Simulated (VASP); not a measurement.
# CdPbS2 (P4/mmm) in VASP: notebook

Runs on CdPbS2. Level: PBEsol. Tasks: single point.

All numbers are computed with VASP 6.6.1; they aren't measurements. Logs are shortened: lines on timing, memory, paths and dates and some standing lists are left out, and cuts for length are marked.

### 1 The cell of the first run

Symmetry: P4/mmm, No. 123, tetragonal system. The conventional cell has a = 4.092 Å, b = 4.092 Å, c = 5.794 Å, α = 90.00°, β = 90.00°, γ = 90.00°. Cd (site symmetry 4/mmm) has 6 S at 2.89 to 2.90 Å within 3.8 Å. Pb (site symmetry 4/mmm) has 6 S at 2.89 to 2.90 Å within 3.8 Å. Within 3.8 Å of S (site symmetry 4/mmm) lie 4 Pb at 2.89 Å and 2 Cd at 2.90 Å. S (site symmetry 4/mmm) has 4 Cd at 2.89 Å and 2 Pb at 2.90 Å within 3.8 Å.

### 2 Single point, PBEsol

The input, INCAR:

```
SYSTEM = CdPbS2
ALGO = Normal
EDIFF = 1E-6
ENCUT = 520
GGA = PS
ISIF = 2
ISMEAR = -1
LASPH = .True.
LCHARG = .True.
LELF = .True.
LREAL = .False.
LVHAR = .True.
LWAVE = .False.
NBANDS = 27
NELM = 100
PREC = Accurate
SIGMA = 0.1
```

The input, KPOINTS:

```
k-points
0
Gamma
  6 6 4
  0 0 0
```

The input, POSCAR:

```
CdPbS2
1.0
    4.0915810000      0.0000000000      0.0000000000
    0.0000000000      4.0915810000      0.0000000000
    0.0000000000      0.0000000000      5.7944270000
Cd Pb S
1 1 2
Direct
    0.0000000000      0.0000000000      0.0000000000
    0.5000000000      0.5000000000      0.5000000000
    0.0000000000      0.0000000000      0.5000000000
    0.5000000000      0.5000000000      0.0000000000
```

Potentials or basis: VASP PAW PBE potentials, release 64 (Cd, Pb_d, S).

Command:

```bash
cat potpaw_PBE.64/Cd/POTCAR potpaw_PBE.64/Pb_d/POTCAR potpaw_PBE.64/S/POTCAR > POTCAR
mpirun -np 1 vasp_std > vasp.out
```

OUTCAR:

```text
SYSTEM = CdPbS2
   EDIFF = 1E-6
   ENCUT = 520
   GGA = PS
   ISIF = 2
   ISMEAR = -1
   LASPH = .True.
   LREAL = .False.
   NELM = 100
   PREC = Accurate

 ion  position               nearest neighbor table
   1  0.000  0.000  0.000-   4 2.89   4 2.89   4 2.89   4 2.89   3 2.90   3 2.90
   2  0.500  0.500  0.500-   3 2.89   3 2.89   3 2.89   3 2.89   4 2.90   4 2.90
   3  0.000  0.000  0.500-   2 2.89   2 2.89   2 2.89   2 2.89   1 2.90   1 2.90
   4  0.500  0.500  0.000-   1 2.89   1 2.89   1 2.89   1 2.89   2 2.90   2 2.90

  LATTYP: Found a simple tetragonal cell.
 ALAT       =     4.0915810000
 C/A-ratio  =     1.4161828887

  Lattice vectors:

 A1 = (   4.0915810000,   0.0000000000,   0.0000000000)
 A2 = (   0.0000000000,   4.0915810000,   0.0000000000)
 A3 = (   0.0000000000,   0.0000000000,   5.7944270000)

Analysis of symmetry for initial positions (statically):
=====================================================================
 Subroutine PRICEL returns:
 Original cell was already a primitive cell.

 Routine SETGRP: Setting up the symmetry group for a
 simple tetragonal supercell.

 Subroutine GETGRP returns: Found 16 space group operations
 (whereof 16 operations were pure point group operations)
 out of a pool of 16 trial point group operations.

The static configuration has the point symmetry D_4h.

Analysis of symmetry for dynamics (positions and initial velocities):
=====================================================================
 Subroutine PRICEL returns:
 Original cell was already a primitive cell.

 Routine SETGRP: Setting up the symmetry group for a
 simple tetragonal supercell.

 Subroutine GETGRP returns: Found 16 space group operations
 (whereof 16 operations were pure point group operations)
 out of a pool of 16 trial point group operations.

The dynamic configuration has the point symmetry D_4h.

 Subroutine INISYM returns: Found 16 space group operations
 (whereof 16 operations are pure point group operations),
 and found     1 'primitive' translations

----------------------------------------------------------------------------------------

                                     Primitive cell

  volume of cell :      97.0047

  direct lattice vectors                    reciprocal lattice vectors
     4.091581000  0.000000000  0.000000000     0.244404302  0.000000000  0.000000000
     0.000000000  4.091581000  0.000000000     0.000000000  0.244404302  0.000000000
     0.000000000  0.000000000  5.794427000     0.000000000  0.000000000  0.172579618

  length of vectors
     4.091581000  4.091581000  5.794427000     0.244404302  0.244404302  0.172579618

  position of ions in fractional coordinates (direct lattice)
     0.000000000  0.000000000  0.000000000
     0.500000000  0.500000000  0.500000000
     0.000000000  0.000000000  0.500000000
     0.500000000  0.500000000  0.000000000

  ion indices of the primitive-cell ions
   primitive index   ion index
                 1           1
                 2           2
                 3           3
                 4           4

----------------------------------------------------------------------------------------

 KPOINTS: k-points

Automatic generation of k-mesh.
 Grid dimensions read from file:
 generate k-points for:    6    6    4

 Generating k-lattice:

  Cartesian coordinates                     Fractional coordinates (reciprocal lattice)
     0.040734050  0.000000000  0.000000000     0.166666667  0.000000000  0.000000000
     0.000000000  0.040734050  0.000000000     0.000000000  0.166666667  0.000000000
     0.000000000  0.000000000  0.043144905     0.000000000  0.000000000  0.250000000

  Length of vectors
     0.040734050  0.040734050  0.043144905

  Shift w.r.t. Gamma in fractional coordinates (k-lattice)
     0.000000000  0.000000000  0.000000000

 Subroutine IBZKPT returns following result:
 ===========================================

 Found     30 irreducible k-points:

 Following reciprocal coordinates:
            Coordinates               Weight
  0.000000  0.000000  0.000000      1.000000
  0.166667  0.000000  0.000000      4.000000
  0.333333  0.000000  0.000000      4.000000
  0.500000  0.000000  0.000000      2.000000
  0.166667  0.166667  0.000000      4.000000
  0.333333  0.166667  0.000000      8.000000
[... 16 lines left out ...]
  0.333333  0.000000  0.500000      4.000000
  0.500000  0.000000  0.500000      2.000000
 [... further k-points ...]
   k-points           NKPTS =     30   k-points in BZ     NKDIM =     30   number of bands    NBANDS=     27
   number of dos      NEDOS =    301   number of ions     NIONS =      4
   total plane-waves  NPLWV =  43200
   dimension x,y,z NGX =    30 NGY =   30 NGZ =   48
   dimension x,y,z NGXF=    60 NGYF=   60 NGZF=   96
   ions per type =               1   1   2
   NGX,Y,Z   is equivalent  to a cutoff of  12.19, 12.19, 13.77 a.u.
   NGXF,Y,Z  is equivalent  to a cutoff of  24.38, 24.38, 27.54 a.u.
 SYSTEM =  CdPbS2
   PREC   = accura    normal or accurate (medium, high low for compatibility)
   ISTART =      0    job   : 0-new  1-cont  2-samecut
   ICHARG =      2    charge: 1-file 2-atom 10-const
   ISPIN  =      1    spin polarized calculation?
   LNONCOLLINEAR =      F non collinear calculations
   LSORBIT =      F    spin-orbit coupling
   LASPH  =      T    aspherical Exc in radial PAW
   ENCUT  =  520.0 eV  38.22 Ry    6.18 a.u.   7.61  7.61 10.77*2*pi/ulx,y,z
   NELM   =    100;   NELMIN=  2; NELMDL= -5     # of ELM steps
   EDIFF  = 0.1E-05   stopping-criterion for ELM
   LREAL  =      F    real-space projection
   EDIFFG = 0.1E-04   stopping-criterion for IOM
   NSW    =      0    number of steps for IOM
   IBRION =     -1    ionic relax: 0-MD 1-quasi-New 2-CG
   NFREE  =      0    steps in history (QN), initial steepest desc. (CG)
   ISIF   =      2    stress and relaxation
   ISYM   =      2    0-nonsym 1-usesym 2-fastsym
   POTIM  = 0.5000    time-step for ionic-motion
   TEBEG  =    0.0;   TEEND  =   0.0 temperature during run
   PSTRESS=    0.0 pullay stress
   NELECT =      38.0000    total number of electrons
   NUPDOWN=      -1.0000    fix difference up-down
   EMIN   =  10.00;   EMAX   =-10.00  energy-range for DOS
   EFERMI =   0.00;   METHOD = LEGACY
   ISMEAR =    -1;   SIGMA  =   0.10  broadening in eV -4-tet -1-fermi 0-gaus
   EFERMI_NEDOS =   21; number of points for ismear=-14 and -15
   IALGO  =     38    algorithm
   IMIX   =      4    mixing-type and parameters
     AMIX     =   0.40;   BMIX     =  1.00
     AMIX_MAG =   1.60;   BMIX_MAG =  1.00
  volume/ion in A,a.u.               =      24.25       163.66
  Fermi-wavevector in a.u.,A,eV,Ry     =   1.197857  2.263622 19.522485  1.434862
  Thomas-Fermi vector in A             =   2.333761
   LORBIT       =      0    0 simple, 1 ext, 2 COOP (PROOUT), +10 PAW based schemes
   GGA     = PS    functional components
   LHFCALC =     F    Hartree Fock is set to
   AEXX    =    0.0000 exact exchange contribution
   IVDW    =     0    specifies the selected vdW correction
   LEPSILON=     F    determine dielectric tensor
   LRPA    =     F    only Hartree local field effects (RPA)
 non-spin polarized calculation
  energy-cutoff  :      520.00
  volume of cell :       97.00
 maximum number of plane-waves:      2632
   NGX = 15   NGY = 15   NGZ = 21

 number of electron      37.9999980 magnetization

 Free energy of the ion-electron system (eV)
  ---------------------------------------------------
  ext. energy  EPLUGINS =         0.00000000
  ---------------------------------------------------
  free energy    TOTEN  =       -15.76089878 eV

  energy without entropy =      -15.74220816  energy(sigma->0) =      -15.75155347

 E-fermi :   4.3221     XC(G=0): -10.0127

 val. band max:        4.2592994252   @ k =   0.5000   0.0000   0.2500
 cond. band min:       4.5492534384   @ k =   0.5000   0.5000   0.2500
 fundamental gap:      0.2899540132
 Fermi energy:         4.3220926380

 k-point     1 :       0.0000    0.0000    0.0000
  band No.  band energies     occupation
      1     -12.3045      2.00000
      2     -12.2174      2.00000
      3     -12.1712      2.00000
      4     -12.1554      2.00000
      5     -12.1554      2.00000
      6      -9.1379      2.00000
[... 19 lines left out ...]
     26      11.7372      0.00000
     27      11.8227      0.00000

 k-point     2 :       0.1667    0.0000    0.0000
  band No.  band energies     occupation
      1     -12.2899      2.00000
      2     -12.2050      2.00000
      3     -12.1817      2.00000
      4     -12.1610      2.00000
      5     -12.1548      2.00000
      6      -8.9855      2.00000
[... 19 lines left out ...]
     26      11.7303      0.00000
     27      11.9087      0.00000

 k-point     3 :       0.3333    0.0000    0.0000
  band No.  band energies     occupation
      1     -12.2654      2.00000
      2     -12.2026      2.00000
      3     -12.1758      2.00000
      4     -12.1721      2.00000
      5     -12.1536      2.00000
      6      -8.5716      2.00000
[... 19 lines left out ...]
     26      10.3437      0.00000
     27      12.4500      0.00000

 k-point     4 :       0.5000    0.0000    0.0000
  band No.  band energies     occupation
      1     -12.2554      2.00000
      2     -12.2130      2.00000
      3     -12.1777      2.00000
      4     -12.1594      2.00000
      5     -12.1530      2.00000
      6      -8.1394      2.00000
[... 19 lines left out ...]
     26       9.8902      0.00000
     27      13.2882      0.00000
[... 516 lines left out ...]
      4     -12.1621      2.00000
      5     -12.1557      2.00000
      6      -8.5597      2.00000
[... 19 lines left out ...]
     26      10.6296      0.00000
     27      10.9030      0.00000

 k-point    23 :       0.3333    0.0000    0.5000
  band No.  band energies     occupation
      1     -12.2376      2.00000
      2     -12.2026      2.00000
      3     -12.1737      2.00000
      4     -12.1712      2.00000
      5     -12.1545      2.00000
      6      -8.2440      2.00000
[... 19 lines left out ...]
     26       9.5715      0.00000
     27      12.2676      0.00000

 k-point    24 :       0.5000    0.0000    0.5000
  band No.  band energies     occupation
      1     -12.2292      2.00000
      2     -12.2130      2.00000
      3     -12.1795      2.00000
      4     -12.1539      2.00000
      5     -12.1521      2.00000
      6      -8.0384      2.00000
[... 19 lines left out ...]
     26       8.9610      0.00000
     27      13.8370      0.00000

 [... further k-points ...]

------------------------ aborting loop because EDIFF is reached ----------------------------------------

  FORCE on cell =-STRESS in cart. coord.  units (eV):
  Direction    XX          YY          ZZ          XY          YZ          ZX
  --------------------------------------------------------------------------------------
  -------------------------------------------------------------------------------------
  Total       -2.1781530     -2.1781530     -2.0749313      0.0000000      0.0000000      0.0000000
  in kB      -35.9754439    -35.9754439    -34.2705837      0.0000000      0.0000000      0.0000000
  external PRESSURE =     -35.4071571 kB  Pullay stress =       0.0000000 kB

 VOLUME and BASIS-vectors are now :
 -----------------------------------------------------------------------------
  energy-cutoff  :      520.00
  volume of cell :       97.00
      direct lattice vectors                 reciprocal lattice vectors
     4.091581000  0.000000000  0.000000000     0.244404302  0.000000000  0.000000000
     0.000000000  4.091581000  0.000000000     0.000000000  0.244404302  0.000000000
     0.000000000  0.000000000  5.794427000     0.000000000  0.000000000  0.172579618

 POSITION                                       TOTAL-FORCE (eV/Angst)
 -----------------------------------------------------------------------------------
      0.00000      0.00000      0.00000         0.000000      0.000000      0.000000
      2.04579      2.04579      2.89721         0.000000      0.000000      0.000000
      0.00000      0.00000      2.89721         0.000000      0.000000      0.000000
      2.04579      2.04579      0.00000         0.000000      0.000000      0.000000
 -----------------------------------------------------------------------------------
    total drift:                                0.000000      0.000000      0.000000

  FREE ENERGIE OF THE ION-ELECTRON SYSTEM (eV)
  ---------------------------------------------------
  free  energy   TOTEN  =       -15.7608987807 eV

  energy  without entropy=      -15.7422081563  energy(sigma->0) =      -15.75155347
```

It used 210 s of CPU time on 1 thread of AMD EPYC 7R13 Processor (Zen 3), with other jobs on the host.

What came out:

| Quantity | Value |
| --- | --- |
| Free energy | -15.7609 eV |
| Pressure | -3.5 GPa |
| Band gap on the k mesh | zero (band 19 reaches 4.93 eV, above the bottom of band 20 at 3.32 eV) |

Stress tensor (GPa, compression positive):
```
-3.60  0.00  0.00
 0.00 -3.60  0.00
 0.00  0.00 -3.43
```

Levels at points of the mesh, in eV from the Fermi level:
| k point | band 17 | band 18 | band 19 | band 20 | band 21 | band 22 |
| --- | --- | --- | --- | --- | --- | --- |
| (0.00, 0.00, 0.00) | -1.81 | -1.76 | -1.76 | -1.00 | 4.34 | 6.10 |
| (0.50, 0.00, 0.00) | -1.73 | -1.28 | -0.26 | 1.36 | 2.74 | 3.09 |
| (0.50, 0.50, 0.00) | -2.99 | -2.99 | -2.79 | -1.00 | 4.41 | 4.41 |
| (0.00, 0.00, 0.50) | -2.14 | -2.14 | -1.16 | 1.00 | 2.98 | 4.73 |
| (0.50, 0.00, 0.50) | -1.17 | -1.13 | 0.60 | 0.83 | 1.23 | 2.21 |
| (0.50, 0.50, 0.50) | -3.66 | -3.55 | -0.66 | 1.67 | 2.57 | 5.03 |

Caveat: the PAW data sets were made with another functional, which shifts forces and pressure a little; spin-orbit coupling is left out, which moves the levels of the heavy elements.

### 3 Single point, PBEsol

The input, INCAR:

```
PREC = Accurate
ENCUT = 520
EDIFF = 1E-7
ISMEAR = -1
SIGMA = 0.1
LREAL = F
LASPH = T
NELM = 100
ALGO = Normal
ISIF = 2
LWAVE = F
LCHARG = T
GGA = PS
LELF = T
LVHAR = T
NBANDS = 27
```

The input, KPOINTS:

```
regular mesh
0
Gamma
  6 6 4
```

POSCAR is that of step 2.

Potentials or basis: VASP PAW PBE potentials, release 64 (Cd, Pb_d, S).

Command:

```bash
cat potpaw_PBE.64/Cd/POTCAR potpaw_PBE.64/Pb_d/POTCAR potpaw_PBE.64/S/POTCAR > POTCAR
mpirun -np 1 vasp_std > vasp.out
```

It used 110 s of CPU time on 1 thread of AMD EPYC 7R13 Processor (Zen 3), with other jobs on the host.

It converged, with:

| Item | Value |
| --- | --- |
| Free energy | -15.7609 eV |
| Pressure | -3.5 GPa |
| Band gap on the k mesh | zero (band 19 reaches 4.93 eV, above the bottom of band 20 at 3.32 eV) |

Stress tensor (GPa, compression positive):
```
-3.59  0.00  0.00
 0.00 -3.59  0.00
 0.00  0.00 -3.42
```

Levels at points of the mesh, in eV from the Fermi level:
| k point | band 15 | band 16 | band 17 | band 18 | band 19 | band 20 | band 21 | band 22 | band 23 | band 24 |
| --- | --- | --- | --- | --- | --- | --- | --- | --- | --- | --- |
| (0.00, 0.00, 0.00) | -3.19 | -3.19 | -1.81 | -1.76 | -1.76 | -1.00 | 4.34 | 6.10 | 6.10 | 6.11 |
| (0.50, 0.00, 0.00) | -3.61 | -3.07 | -1.73 | -1.28 | -0.26 | 1.36 | 2.74 | 3.09 | 3.53 | 4.72 |
| (0.50, 0.50, 0.00) | -5.05 | -3.41 | -2.99 | -2.99 | -2.79 | -1.00 | 4.41 | 4.41 | 6.27 | 6.27 |
| (0.00, 0.00, 0.50) | -2.82 | -2.82 | -2.14 | -2.14 | -1.16 | 1.00 | 2.98 | 4.73 | 4.89 | 5.48 |
| (0.50, 0.00, 0.50) | -1.63 | -1.60 | -1.17 | -1.13 | 0.60 | 0.83 | 1.23 | 2.21 | 3.52 | 4.00 |
| (0.50, 0.50, 0.50) | -4.54 | -3.66 | -3.66 | -3.55 | -0.66 | 1.67 | 2.57 | 5.03 | 5.24 | 5.24 |

Caveat: the PAW data sets were made with another functional, which shifts forces and pressure a little; spin-orbit coupling is left out, which moves the levels of the heavy elements.
